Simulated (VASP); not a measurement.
TiPd: single point with PBEsol

TiPd:

```
Ti Pd
1.0
     3.18000    0.00000    0.00000
     0.00000    3.18000    0.00000
     0.00000    0.00000    3.02100
Ti Pd
1 1
Cartesian
  1.5900 1.5900 1.5105
  0.0000 0.0000 0.0000
```

This cell differs from its parent crystal: strain +0.000 along x and y, -0.050 along z.

```
Program             : VASP 6.6.1
Task                : single point
Functional          : PBEsol
Potentials or basis : VASP PAW PBE potentials, release 64 (Ti_sv, Pd)
Cutoff              : 520 eV
k mesh              : 16 × 16 × 16
Occupations         : gaussian, width 0.15 eV
Spin                : no spin polarisation
```

| Quantity | Value |
| --- | --- |
| Pressure | 0.8 GPa |
| Band gap on the k mesh | zero (bands 11 and 12 overlap by 2.26 eV) |

Stress tensor (GPa, compression positive):
```
 1.55  0.00  0.00
 0.00  1.55  0.00
 0.00  0.00 -0.81
```

Levels at points of the mesh, in eV from the Fermi level:
| k point | band 9 | band 10 | band 11 | band 12 | band 13 | band 14 |
| --- | --- | --- | --- | --- | --- | --- |
| (0.00, 0.00, 0.00) | -3.06 | -3.06 | 0.29 | 0.65 | 2.28 | 2.31 |
| (0.50, 0.00, 0.00) | -3.30 | -2.69 | -1.00 | -0.75 | 0.26 | 0.67 |
| (0.50, 0.50, 0.00) | -2.12 | -1.02 | 0.24 | 0.24 | 0.63 | 2.27 |
| (0.00, 0.00, 0.50) | -3.45 | -2.83 | -0.85 | -0.05 | 0.21 | 0.21 |
| (0.50, 0.00, 0.50) | -1.98 | -0.55 | 0.58 | 0.66 | 1.07 | 2.27 |
| (0.50, 0.50, 0.50) | -1.86 | -1.86 | -1.85 | -1.68 | 2.37 | 2.62 |

Run time: 110 s on 1 thread of Intel(R) Xeon(R) 6975P-C (Granite Rapids), with other jobs on the host, peak memory 0.33 GiB.

Caveat: the cell differs from its parent crystal (strain +0.000 along x and y, -0.050 along z); the PAW data sets were made with another functional, which shifts forces and pressure a little.
